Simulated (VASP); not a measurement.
CuAu (L1_0): the formation energy from VASP (plane waves, PAW) at several levels of theory. The references are the elements' solids at the same level; no temperature or zero-point terms are added.  Spin-orbit coupling is left out; for gold it largely cancels between the alloy and the element, but not fully.

```csv
level,formation energy (eV/atom),error against measurement (eV/atom)
LDA,-0.057,+0.04
PBE,-0.059,+0.03
```

Measured: -0.093 eV/atom at 320 K (as given by Niraj K. Nepal et al., Physical Review B (2019), arXiv:1905.09348).

The cell of the LDA run:

```cif
data_AuCu
_chemical_formula_sum 'Cu1 Au1'
_space_group_name_H-M_alt 'P4/mmm'
_space_group_IT_number 123
_space_group_name_Hall '-P 4 2'
_cell_length_a 2.80603
_cell_length_b 2.80603
_cell_length_c 3.50629
_cell_angle_alpha 90.000
_cell_angle_beta 90.000
_cell_angle_gamma 90.000
loop_
_atom_site_label
_atom_site_type_symbol
_atom_site_symmetry_multiplicity
_atom_site_Wyckoff_symbol
_atom_site_fract_x
_atom_site_fract_y
_atom_site_fract_z
_atom_site_occupancy
Cu1 Cu 1 a 0.00000 0.00000 0.00000 1
Au1 Au 1 d 0.50000 0.50000 0.50000 1
```

Only levels that ran to the end are used. Left out are those held back, those with too coarse a band path, GW runs whose mesh misses a band edge, hybrids' fits of cells that aren't cubic and levels without matching references; a question may draw on a part of the rest.
